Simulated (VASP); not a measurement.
**The (0 1 0) face of Cs2HgSe2 in VASP**

Wanted: how the (0 1 0) face of Cs2HgSe2 relaxes, and what it costs to take an electron out. The start is a cell from a database of measured crystal structures.

Program: VASP 6.6.1. Level of theory: r2SCAN with rVV10; plane waves and PAW (Hg, Cs_sv, Se), in the first sound run; inputs show where later runs differ. Results are calculated unless marked as measured.

Report form: the programs' logs are mostly left out.

## (1) The structure

Symmetry: Pbam, No. 55, orthorhombic system. The conventional cell has a = 8.185 Å, b = 10.330 Å, c = 4.711 Å, α = 90.00°, β = 90.00°, γ = 90.00°. Hg has 2 Se at 2.41 Å nearest. Nearest to Cs lie 6 Se at 3.66 to 3.72 Å and 1 Cs at 3.87 Å. Nearest to Se lie 1 Hg at 2.41 Å and 6 Cs at 3.66 to 3.72 Å. Farther neighbours and most contacts between anions are not listed.

Coordinates:

```cif
data_structure
_symmetry_space_group_name_H-M 'P 1'
_symmetry_Int_Tables_number 1
_cell_length_a 8.1849
_cell_length_b 10.3302
_cell_length_c 4.7112
_cell_angle_alpha 90.000
_cell_angle_beta 90.000
_cell_angle_gamma 90.000
_cell_volume 398.34
loop_
_atom_site_label
_atom_site_type_symbol
_atom_site_fract_x
_atom_site_fract_y
_atom_site_fract_z
_atom_site_occupancy
Hg1 Hg 0.00000 0.00000 0.00000 1
Hg2 Hg 0.50000 0.50000 0.00000 1
Cs3 Cs 0.10778 0.33311 0.50000 1
Cs4 Cs 0.89222 0.66689 0.50000 1
Cs5 Cs 0.60778 0.16689 0.50000 1
Cs6 Cs 0.39222 0.83311 0.50000 1
Se7 Se 0.26975 0.09445 0.00000 1
Se8 Se 0.73025 0.90555 0.00000 1
Se9 Se 0.76975 0.40555 0.00000 1
Se10 Se 0.23025 0.59445 0.00000 1
```

## (2) The bulk reference

The surface energy counts from the bulk crystal, run with the slab's cutoff and functional on a dense mesh.

INCAR

```
SYSTEM = Cs2HgSe2
PREC = Normal
ENCUT = 300
EDIFF = 1E-05
NELM = 120
ISMEAR = 0
SIGMA = 0.05
LREAL = Auto
ALGO = Normal
METAGGA = R2SCAN
LUSE_VDW = .TRUE.
IVDW_NL = 2
BPARAM = 11.95
CPARAM = 0.0093
LASPH = .TRUE.
NBANDS = 52
LORBIT = 11
LWAVE = .FALSE.
LCHARG = .FALSE.
KPAR = 4
```

POSCAR

```
Cs2HgSe2
1.0
    8.1849000000      0.0000000000      0.0000000000
    0.0000000000     10.3302000000      0.0000000000
    0.0000000000      0.0000000000      4.7112000000
Hg Cs Se
2 4 4
Direct
    0.0000000000      0.0000000000      0.0000000000
    0.5000000000      0.5000000000      0.0000000000
    0.1077800000      0.3331100000      0.5000000000
    0.8922200000      0.6668900000      0.5000000000
    0.6077800000      0.1668900000      0.5000000000
    0.3922200000      0.8331100000      0.5000000000
    0.2697500000      0.0944500000      0.0000000000
    0.7302500000      0.9055500000      0.0000000000
    0.7697500000      0.4055500000      0.0000000000
    0.2302500000      0.5944500000      0.0000000000
```

KPOINTS

```
Automatic mesh
0
Gamma
4 4 7
0 0 0
```

Potentials, in the order of the species: Hg, Cs_sv and Se (PBE family, release 64).

The run is started by

```
$ mpirun -np 4 vasp_std
```

Elapsed: 76 s, on 4 MPI ranks of Intel Xeon 6975P-C (Granite Rapids), shared host; peak memory 1.8 GiB; 5 min of CPU time.

The gap is read on the k-mesh alone, so it is an upper bound where the band edges lie off the mesh. The PAW data sets were made with PBE, which is usual practice but a small mismatch for other functionals.

Numbers from this step:

```
electronic cycles              : 14
electrons                      : 84
free energy (TOTEN)            : -263.3691 eV
Fermi energy                   : 0.5989 eV
metallic                       : no
gap on the k-mesh              : 2.287 eV
least direct gap on the k-mesh : 2.316 eV
```

Force by atom:

```tsv
atom	x (eV/Å)	y (eV/Å)	z (eV/Å)	size
Hg1	0.000	0.000	0.000	0.000
Hg2	0.000	0.000	0.000	0.000
Cs3	-0.007	0.000	0.000	0.007
Cs4	0.007	0.000	0.000	0.007
Cs5	-0.007	0.000	0.000	0.007
Cs6	0.007	0.000	0.000	0.007
Se7	0.282	0.114	0.000	0.304
Se8	-0.282	-0.114	0.000	0.304
Se9	0.282	-0.114	0.000	0.304
Se10	-0.282	0.114	0.000	0.304
```

Energy at zero smearing: -263.36905 eV.

## (3) Surface relaxation

This step: r2SCAN with rVV10; plane waves and PAW (Cs_sv, Se, Hg) (VASP 6.6.1).

System of this step: Cs2HgSe2. The cell holds 20 atoms: 8 Cs, 8 Se and 4 Hg. Cell: a = 4.711 Å, b = 8.185 Å, c = 33.943 Å, α = 90.0°, β = 90.0°, γ = 90.0°. It derives from Cs2HgSe2. the (0 1 0) slab of Cs2HgSe2, cut from the database cell. Vacuum lies along c.

The free atoms relax, while those held by selective dynamics keep their cut positions.

Edit INCAR of step 2 so:

```diff
@@ -15,3 +15,3 @@
 LASPH = .TRUE.
-NBANDS = 52
+NBANDS = 104
 LORBIT = 11
@@ -19,2 +19,11 @@
 LCHARG = .FALSE.
-KPAR = 4
+NCORE = 4
+IBRION = 2
+NSW = 40
+ISIF = 2
+EDIFFG = -0.03
+POTIM = 0.4
+MAXMIX = 40
+IDIPOL = 3
+LDIPOL = .TRUE.
+DIPOL = 0.5 0.5 0.5
```

POSCAR

```
Cs2HgSe2
1.0
    4.7112000000      0.0000000000      0.0000000000
    0.0000000000      8.1849000000      0.0000000000
    0.0000000000      0.0000000000     33.9433141560
Cs Se Hg
8 8 4
Selective dynamics
Direct
    0.5000000000      0.8922200000      0.2209566200  F F F
    0.5000000000      0.1077800000      0.3225381600  F F F
    0.5000000000      0.6077800000      0.3731250300  F F F
    0.5000000000      0.3922200000      0.4747065700  F F F
    0.5000000000      0.8922200000      0.5252934300  T T T
    0.5000000000      0.1077800000      0.6268749700  T T T
    0.5000000000      0.6077800000      0.6774618400  T T T
    0.5000000000      0.3922200000      0.7790433800  T T T
    0.0000000000      0.2302500000      0.2430027800  F F F
    0.0000000000      0.7697500000      0.3004920000  F F F
    0.0000000000      0.2697500000      0.3951711900  F F F
    0.0000000000      0.7302500000      0.4526604100  F F F
    0.0000000000      0.2302500000      0.5473395900  T T T
    0.0000000000      0.7697500000      0.6048288100  T T T
    0.0000000000      0.2697500000      0.6995080000  T T T
    0.0000000000      0.7302500000      0.7569972200  T T T
    0.0000000000      0.5000000000      0.2717473900  F F F
    0.0000000000      0.0000000000      0.4239158000  F F F
    0.0000000000      0.5000000000      0.5760842000  T T T
    0.0000000000      0.0000000000      0.7282526100  T T T
```

KPOINTS

```
Automatic mesh
0
Gamma
3 2 1
0 0 0
```

The projector-augmented-wave data sets are Cs_sv, Se and Hg (PBE family, release 64).

The run is started by

```
$ mpirun -np 4 vasp_std
```

Elapsed: 21 min, on 4 MPI ranks; peak memory 1.3 GiB.

The run keeps the 2 symmetry operations of its start, so it cannot find a distortion of lower symmetry.

The steps of the relaxation (22 of 32):

```tsv
step	energy less that of the first step (eV)	largest force (eV/Å)
1	0.0000	0.4631
2	-0.0199	0.3190
4	-0.0352	0.2878
5	-0.0357	0.2738
7	-0.0510	0.2518
8	-0.0432	0.4959
10	-0.0558	0.1862
11	-0.0559	0.1843
13	-0.0604	0.0923
14	-0.0619	0.0771
16	-0.0632	0.1444
17	-0.0644	0.0610
19	-0.0649	0.0499
20	-0.0656	0.0525
22	-0.0658	0.0885
23	-0.0661	0.0596
25	-0.0669	0.0699
26	-0.0680	0.0331
28	-0.0686	0.0481
29	-0.0690	0.0377
31	-0.0696	0.0355
32	-0.0696	0.0244
```

The atoms that moved most (Å):

```tsv
atom	dx	dy	dz	length
Se15	0.000	0.011	0.173	0.173
Se16	0.000	-0.140	-0.080	0.161
Cs8	0.000	0.136	-0.016	0.137
Hg20	0.000	-0.080	0.047	0.093
Se14	0.000	0.070	-0.042	0.082
Cs7	0.000	-0.016	-0.079	0.081
Cs6	0.000	0.020	0.077	0.080
Se13	0.000	-0.015	0.041	0.044
```

Final coordinates:

```xyz
20
Lattice="4.7112 0.0000 0.0000 0.0000 8.1849 0.0000 0.0000 0.0000 33.9433" Properties=species:S:1:pos:R:3
Cs    2.3556    7.3027    7.5000
Cs    2.3556    0.8822   10.9480
Cs    2.3556    4.9746   12.6651
Cs    2.3556    3.2103   16.1131
Cs    2.3556    7.3386   17.8261
Cs    2.3556    0.9024   21.3553
Cs    2.3556    4.9589   22.9158
Cs    2.3556    3.3464   26.4271
Se    0.0000    1.8846    8.2483
Se    0.0000    6.3003   10.1997
Se    0.0000    2.2079   13.4134
Se    0.0000    5.9770   15.3648
Se    0.0000    1.8700   18.6196
Se    0.0000    6.3702   20.4875
Se    0.0000    2.2184   23.9164
Se    0.0000    5.8371   25.6147
Hg    0.0000    4.0925    9.2240
Hg    0.0000    0.0000   14.3891
Hg    0.0000    4.1267   19.5354
Hg    0.0000   -0.0802   24.7660
```

A gap read on the k-mesh alone can miss the band edges.

Numbers from this step:

```yaml
electronic_cycles: 203
electrons: 168
free_energy_toten: -525.2336 eV
fermi_energy: -0.7286 eV
dipole_moment: 0, 0, 0.03857 e·Å
gap_on_the_k_mesh: 2.049 eV
least_direct_gap_on_the_k_mesh: 2.056 eV
```

The run ended after 32 ionic steps, 0.070 eV below its first step, once the forces on the free atoms met EDIFFG = -0.03.

VASP counts the dipole in electrons times Å, so a positive number points the physical dipole along −c.

## (4) Vacuum level and density of states

A static run writes the electrostatic potential without exchange and correlation (LVHAR), which is flat in the vacuum and gives the level to count from. The dipole correction cancels the field that unlike faces would set up across the vacuum.

INCAR

```
SYSTEM = Cs2HgSe2
PREC = Normal
ENCUT = 300
EDIFF = 1E-06
NELM = 120
ISMEAR = 0
SIGMA = 0.05
LREAL = Auto
ALGO = Normal
METAGGA = R2SCAN
LUSE_VDW = .TRUE.
IVDW_NL = 2
BPARAM = 11.95
CPARAM = 0.0093
LASPH = .TRUE.
NBANDS = 128
LORBIT = 11
LWAVE = .TRUE.
LCHARG = .TRUE.
IDIPOL = 3
LDIPOL = .TRUE.
DIPOL = 0.5 0.5 0.5
LVHAR = .TRUE.
LVACPOTAV = .TRUE.
LELF = .TRUE.
NEDOS = 1500
```

POSCAR

```
Cs2HgSe2
1.0
    4.7112000000      0.0000000000      0.0000000000
    0.0000000000      8.1849000000      0.0000000000
    0.0000000000      0.0000000000     33.9433141560
Cs Se Hg
8 8 4
Direct
    0.5000000000      0.8922200000      0.2209566200
    0.5000000000      0.1077800000      0.3225381600
    0.5000000000      0.6077800000      0.3731250300
    0.5000000000      0.3922200000      0.4747065700
    0.5000000000      0.8965966956      0.5251725927
    0.5000000000      0.1102488318      0.6291457783
    0.5000000000      0.6058589568      0.6751206775
    0.5000000000      0.4088531329      0.7785658300
    0.0000000000      0.2302500000      0.2430027800
    0.0000000000      0.7697500000      0.3004920000
    0.0000000000      0.2697500000      0.3951711900
    0.0000000000      0.7302500000      0.4526604100
    0.0000000000      0.2284705180      0.5485490930
    0.0000000000      0.7782893681      0.6035786360
    0.0000000000      0.2710366222      0.7045989222
    0.0000000000      0.7131532014      0.7546318824
    0.0000000000      0.5000000000      0.2717473900
    0.0000000000      0.0000000000      0.4239158000
    0.0000000000      0.5041824179      0.5755314526
    0.0000000000      0.9902069658      0.7296289527
```

KPOINTS is that of step 3.

The run is started by

```
$ mpirun -np 4 vasp_std
```

Run time: 2.6 min. Hardware: 4 MPI ranks; peak memory 1.3 GiB; 10 min of CPU time.

Numbers from this step:

| Item | Value |
| --- | --- |
| electronic cycles | 25 |
| Fermi energy | -0.7817 eV |
| dipole moment | 0, 0, 0.03905 e·Å |
| vacuum levels | 2.518, 2.334 eV |
| ionisation potentials of the upper and lower face | 3.525, 3.341 eV |
| electron affinities of the upper and lower face | 1.476, 1.292 eV |

The density of states has structure finer than the step of the table below, so its rows give means over 0.5 eV, whole bins alone (the curve runs from -12.0 to 8.33 eV). Peaks (eV: height): total -8.14: 62.9, -6.92: 99.2, -6.66: 94.8, 5.72: 38.8; Cs p -9.36: 16.0, -8.14: 48.0; Cs d 5.72: 5.10, 5.98: 4.44, 6.33: 5.62, 6.50: 4.89; Se s -11.80: 15.8, -11.63: 15.4, -6.92: 2.95; Se p -3.87: 3.09, -1.95: 9.10, -1.26: 11.7, -0.73: 16.6.

Means over bins of 0.087 eV. The density of states by energy, zero at the valence-band top; means over each step; 7 of 8 lines; values in states/eV/cell:

```tsv
energy (eV)	total	Cs p	Cs d	Se s	Se p	Hg s	Hg p
-11.5	10.1	0.136	0.00282	6.97	0.0196	0.0222	0.244
-11.0	0	0	0	0	0	0	0
-10.5	0	0	0	0	0	0	0
-10.0	0	0	0	0	0	0	0
-9.5	6.29	4.75	0.00101	0.0360	0.0143	0.00325	0.00204
-9.0	13.7	10.3	0.00177	0.0826	0.0467	0.00935	0.00536
-8.5	38.1	28.0	0.00478	0.166	0.186	0.0256	0.0167
-8.0	37.9	29.1	0.00438	0.155	0.100	0.00488	0.00959
-7.5	0.0107	0.00585	0	2.6e-4	2.3e-4	0	0
-7.0	39.8	0.938	0.00574	1.18	1.18	0.00170	4.3e-4
-6.5	39.9	0.220	0.00196	0.182	0.217	0.00172	2.6e-4
-6.0	0.243	3.3e-4	0	2.9e-5	2.6e-5	1.6e-5	2.6e-6
-5.5	0	0	0	0	0	0	0
-5.0	0	0	0	0	0	0	0
-4.5	0.223	0.00391	2.5e-4	0.00702	0.0303	0.0819	1.1e-5
-4.0	13.5	0.179	0.0189	0.387	1.91	5.07	0.00530
-3.5	2.28	0.0215	0.00257	0.0650	0.333	0.876	0.00147
-3.0	0	0	0	0	0	0	0
-2.5	3.0e-4	0	0	0	1.2e-4	0	2.6e-5
-2.0	11.8	0.163	0.0447	0.0412	5.17	0.0120	1.18
-1.5	15.5	0.287	0.0858	0.0358	6.27	0.0179	0.763
-1.0	21.3	0.460	0.167	0.0222	8.86	0.0199	0.520
-0.5	24.2	0.480	0.167	0.0136	10.6	0.0206	0.161
0.0	7.20	0.0782	0.0528	0.00322	3.37	0.00750	0.0167
0.5	0	0	0	0	0	0	0
1.0	0	0	0	0	0	0	0
1.5	0	0	0	0	0	0	0
2.0	1.15	0.00441	0.0102	0.0650	0.169	0.0466	0.00303
2.5	8.88	0.134	0.241	0.199	1.28	0.364	0.459
3.0	15.6	0.212	0.520	0.236	1.65	0.549	1.10
3.5	15.6	0.207	0.551	0.179	1.38	0.600	1.03
4.0	12.4	0.101	0.708	0.0844	0.918	0.355	0.543
4.5	12.1	0.0867	1.11	0.0459	0.234	0.0660	0.238
5.0	22.0	0.205	2.66	0.209	0.467	0.111	0.494
5.5	28.3	0.343	3.88	0.301	0.736	0.258	0.738
6.0	27.2	0.366	3.78	0.289	0.702	0.417	0.317
6.5	27.9	0.310	4.18	0.187	0.931	0.248	0.302
7.0	4.75	0.0536	0.772	0.0348	0.203	0.00926	0.0499
7.5	0	0	0	0	0	0	0
```

The planar average of the electrostatic potential oscillates, so the rows of the table below give means over windows of 2.59 Å about each position, cut where the curve ends. Its maxima inside the range that stand out by 2 % of the span (Å: eV): 9.2: 0.683, 11.8: 0.460, 14.4: 0.666, 17.0: 0.469, 19.6: 0.581, 22.3: -0.0411, 24.8: 0.227. Its minima: 7.9: -2.26, 10.5: -2.23, 13.1: -2.27, 15.7: -2.27, 18.3: -2.15, 20.9: -1.98, 23.6: -1.50, 25.9: -2.02.

Zero at the Fermi level. The planar average of the electrostatic potential by height; means over each step:

height (Å), planar average of the electrostatic potential (eV) and a bar from the least value:
```
     1.29       3.13 #############################
     3.88       3.12 #############################
     6.47       1.62 ##################
     9.06      -1.04 
    11.65      -0.61 ###
    14.24      -1.05 
    16.84      -0.57 ###
    19.42      -1.04 
    22.02      -0.57 ###
    24.60      -1.05 
    27.20       1.37 #################
    29.78       3.30 ##############################
    32.38       3.30 ##############################
```

Density of states in the PAW spheres, an atom over height of the layer and energy from the Fermi level.

Ten even steps from '0' (0.00 states/eV) to '9' (2.19 states/eV), each cell a mean:
```
00000000000000000000
00000000000000000000
01000000000000000000
06010000000000002070
07020051500516002070
09130051600616006190
01040071600717006010
01070030300403009130
02190051500505003020
02130020200313002120
05250031300212004140
00000031300313000000
00000000000000000000
00000000000000000000
00000000000000000000
00000000000000000000
00000000000000000000
00100000000000001810
01920018100181001710
00400016100161000000
00000000000000000000
00000000000000000000
```
Columns: height of the layer (Å) from 7.5 to 26.4 (not evenly spaced); rows upwards: energy from the Fermi level (eV) from -4.9 to 0.5.

Force by atom:

```tsv
atom	x (eV/Å)	y (eV/Å)	z (eV/Å)	size
Cs1	0.000	0.170	0.203	0.265
Cs2	0.000	0.054	0.020	0.058
Cs3	0.000	-0.026	-0.006	0.026
Cs4	0.000	0.000	0.035	0.035
Cs5	0.000	0.011	-0.008	0.014
Cs6	0.000	-0.002	0.020	0.020
Cs7	0.000	-0.004	0.007	0.008
Cs8	0.000	0.009	-0.008	0.012
Se9	0.000	-0.272	-0.087	0.286
Se10	0.000	0.459	-0.050	0.462
Se11	0.000	0.288	-0.085	0.300
Se12	0.000	-0.292	0.102	0.310
Se13	0.000	0.019	0.000	0.019
Se14	0.000	-0.003	0.002	0.004
Se15	0.000	-0.008	-0.003	0.008
Se16	0.000	0.017	-0.017	0.024
Hg17	0.000	-0.407	-0.134	0.428
Hg18	0.000	0.003	0.006	0.006
Hg19	0.000	0.008	0.002	0.008
Hg20	0.000	-0.024	0.001	0.024
```

Valence density in the cb plane at fractional x = 0.000, with atoms of Se and Hg within 0.2 Å of it. It is the smooth field of the valence electrons, not physical close to the nuclei.

Ten steps, logarithmic in the rise over the least value, from '0' (-0.1 e/Å³) to '9' (5.2 e/Å³), each cell a mean:
```
22222222222222222222223333333322234689987533
22222222222222222222223334443332233468876433
22222222222222222222233445555433223345665543
22222222222222222222233456566533223334566654
22222222222222222222233465246543222334565565
22222222222222222222233465456543222334562365
22222222222222222222333456665433222334565565
22222222222222222222334555554433222334566654
22222222222222222223346776544332222233445543
22222222222222222223458988643322222223333333
22222222222222222223468998643322222333333332
22222222222222222233468998643222233333332222
22222222222222222233457887533223334444332222
22222222222222222334456665433223345555433222
22222222222222223345566544332233456666433222
22222222222222223356656543322233565256543222
22222222222222223456505653322233565456543322
22222222222222223356546643322233456665543322
22222222222222223345666543322233345555543332
22222222222222222334555433222223334567765332
22222222222222222233333333222222334578986432
22222222222222222223333333322222234689997533
```
Columns run along c (16.0 Å, from fractional 0.02 to 0.49 of the cell), rows up along b (8.2 Å). Atoms in or near the plane, at fractional coordinates: Se at (0.24, 0.23), Se at (0.30, 0.77), Se at (0.40, 0.27), Se at (0.45, 0.73), Hg at (0.27, 0.50), Hg at (0.42, 0.00).

ELF in the cb plane at fractional x = 0.000, with atoms of Se and Hg within 0.2 Å of it. It is the smooth field of the valence electrons, not physical close to the nuclei.

Ten even steps from '0' (0.00) to '9' (0.90), each cell a mean:
```
00000000013443210002342001332100000001245432
00000001367887641001344223334310000015788876
00000003799999874100233345667641000048999988
00000015899989997200123468889873000169998799
00000025899658998400024787679985100268985599
00000024688658998300036897469996100247885699
00000112467889986200037999789985100134688899
00001122345778874100026999999873001223456777
00011234433445431000003789887631002343234444
00212344101332210000000246654210013431013322
00211243030243100000000001110000013420203421
12222233000343100012344210000000122320014421
23333433223432100246788752000001233332234320
34567766543321002678999985100002566654333210
45789988764210014899889997300015898887542100
56899976886410016999758997300037998668763100
56899855898520015999757875300048998558985200
46899977998620004899878753200037998789985100
34689999998510002678876533210015899999984100
12457788985200000245444334321002578899751000
00123456541000000122332002432000134565310000
00000111100000000012341211432000001111000000
```
Columns run along c (16.0 Å, from fractional 0.17 to 0.65 of the cell), rows up along b (8.2 Å). Atoms in or near the plane, at fractional coordinates: Se at (0.24, 0.23), Se at (0.30, 0.77), Se at (0.40, 0.27), Se at (0.45, 0.73), Se at (0.55, 0.23), Se at (0.60, 0.78), Hg at (0.27, 0.50), Hg at (0.42, 0.00), Hg at (0.58, 0.50).

Electrostatic potential energy in the cb plane at fractional x = 0.000, with atoms of Se and Hg within 0.2 Å of it. With pseudopotentials it is smooth inside the atoms' cores, unlike the true potential.

Ten even steps from '0' (-46 eV) to '9' (4 eV), each cell a mean:
```
99999986434579999999999999999999999754346899
99999987655689999999999999889999999865457899
99999998877789999999999985358999999987678999
79999999987435899999999840005899999998866789
59999999983000599999999821512899999999610159
69999999971140389999999830104899999998303128
89999999982020499999999873137999999998304128
99999999997213799999998877889999999999610059
99999999999888999999986667899999999999976789
99999999999999999999875445799999999999999999
99999999999999999999864335799999999999999999
99999999999999999999864345799999999999999999
99999999999999999999976556899999999999999999
99999755799999999999887778999999997557999999
99997200289999999998536899999999971002899999
99996043069999999983000599999999950430699999
99996011069999999971250389999999960110799999
99998411489999999982020599999999984114899999
99999877788999999996213899999999998777899999
99999987666789999999878999999999999876678999
99999986544689999999999999999999999865457899
99999986433579999999999999999999999754346899
```
Columns run along c (16.0 Å, from fractional 0.33 to 0.80 of the cell; values clipped at the 3rd and 97th percentile), rows up along b (8.2 Å). Atoms in or near the plane, at fractional coordinates: Se at (0.40, 0.27), Se at (0.45, 0.73), Se at (0.55, 0.23), Se at (0.60, 0.78), Se at (0.70, 0.27), Se at (0.75, 0.71), Hg at (0.42, 0.00), Hg at (0.58, 0.50), Hg at (0.73, 0.99).

The map of layer states is cut here 0.5 eV above the Fermi level, so it leaves out the states above that, and it starts at -5 eV, leaving out a taller peak below that would set the scale.

The vacuum level lies 3.53 eV above the highest filled level at the upper face; the two faces differ by 0.18 eV, the step that the slab's dipole of 0.039 e·Å makes.

VASP counts the dipole in electrons times Å, so a positive number points the physical dipole along −c.

The program found no field-free point at its default tolerance, but its printed level agrees with the flat part of the planar average.

(Continued in part 2 of 2.)

[Lines on the potential files, build, host, timing and source positions are cut from VASP's logs without a mark.]

[Logs are printed without paths, hosts, clocks, repeated set-up lines and the standing remarks that a program may print on its own settings, such as how far it seeks lower states.]

[Hosts, paths, dates, database ids (printed as entryN), source tags and the programs' standing remarks are cut or masked in the printed files.]

[Runs that stopped without an error message from VASP are left out.]

[In band tables of VASP the shares of atoms and orbitals are scaled to a sum of 1 inside the atoms' spheres.]
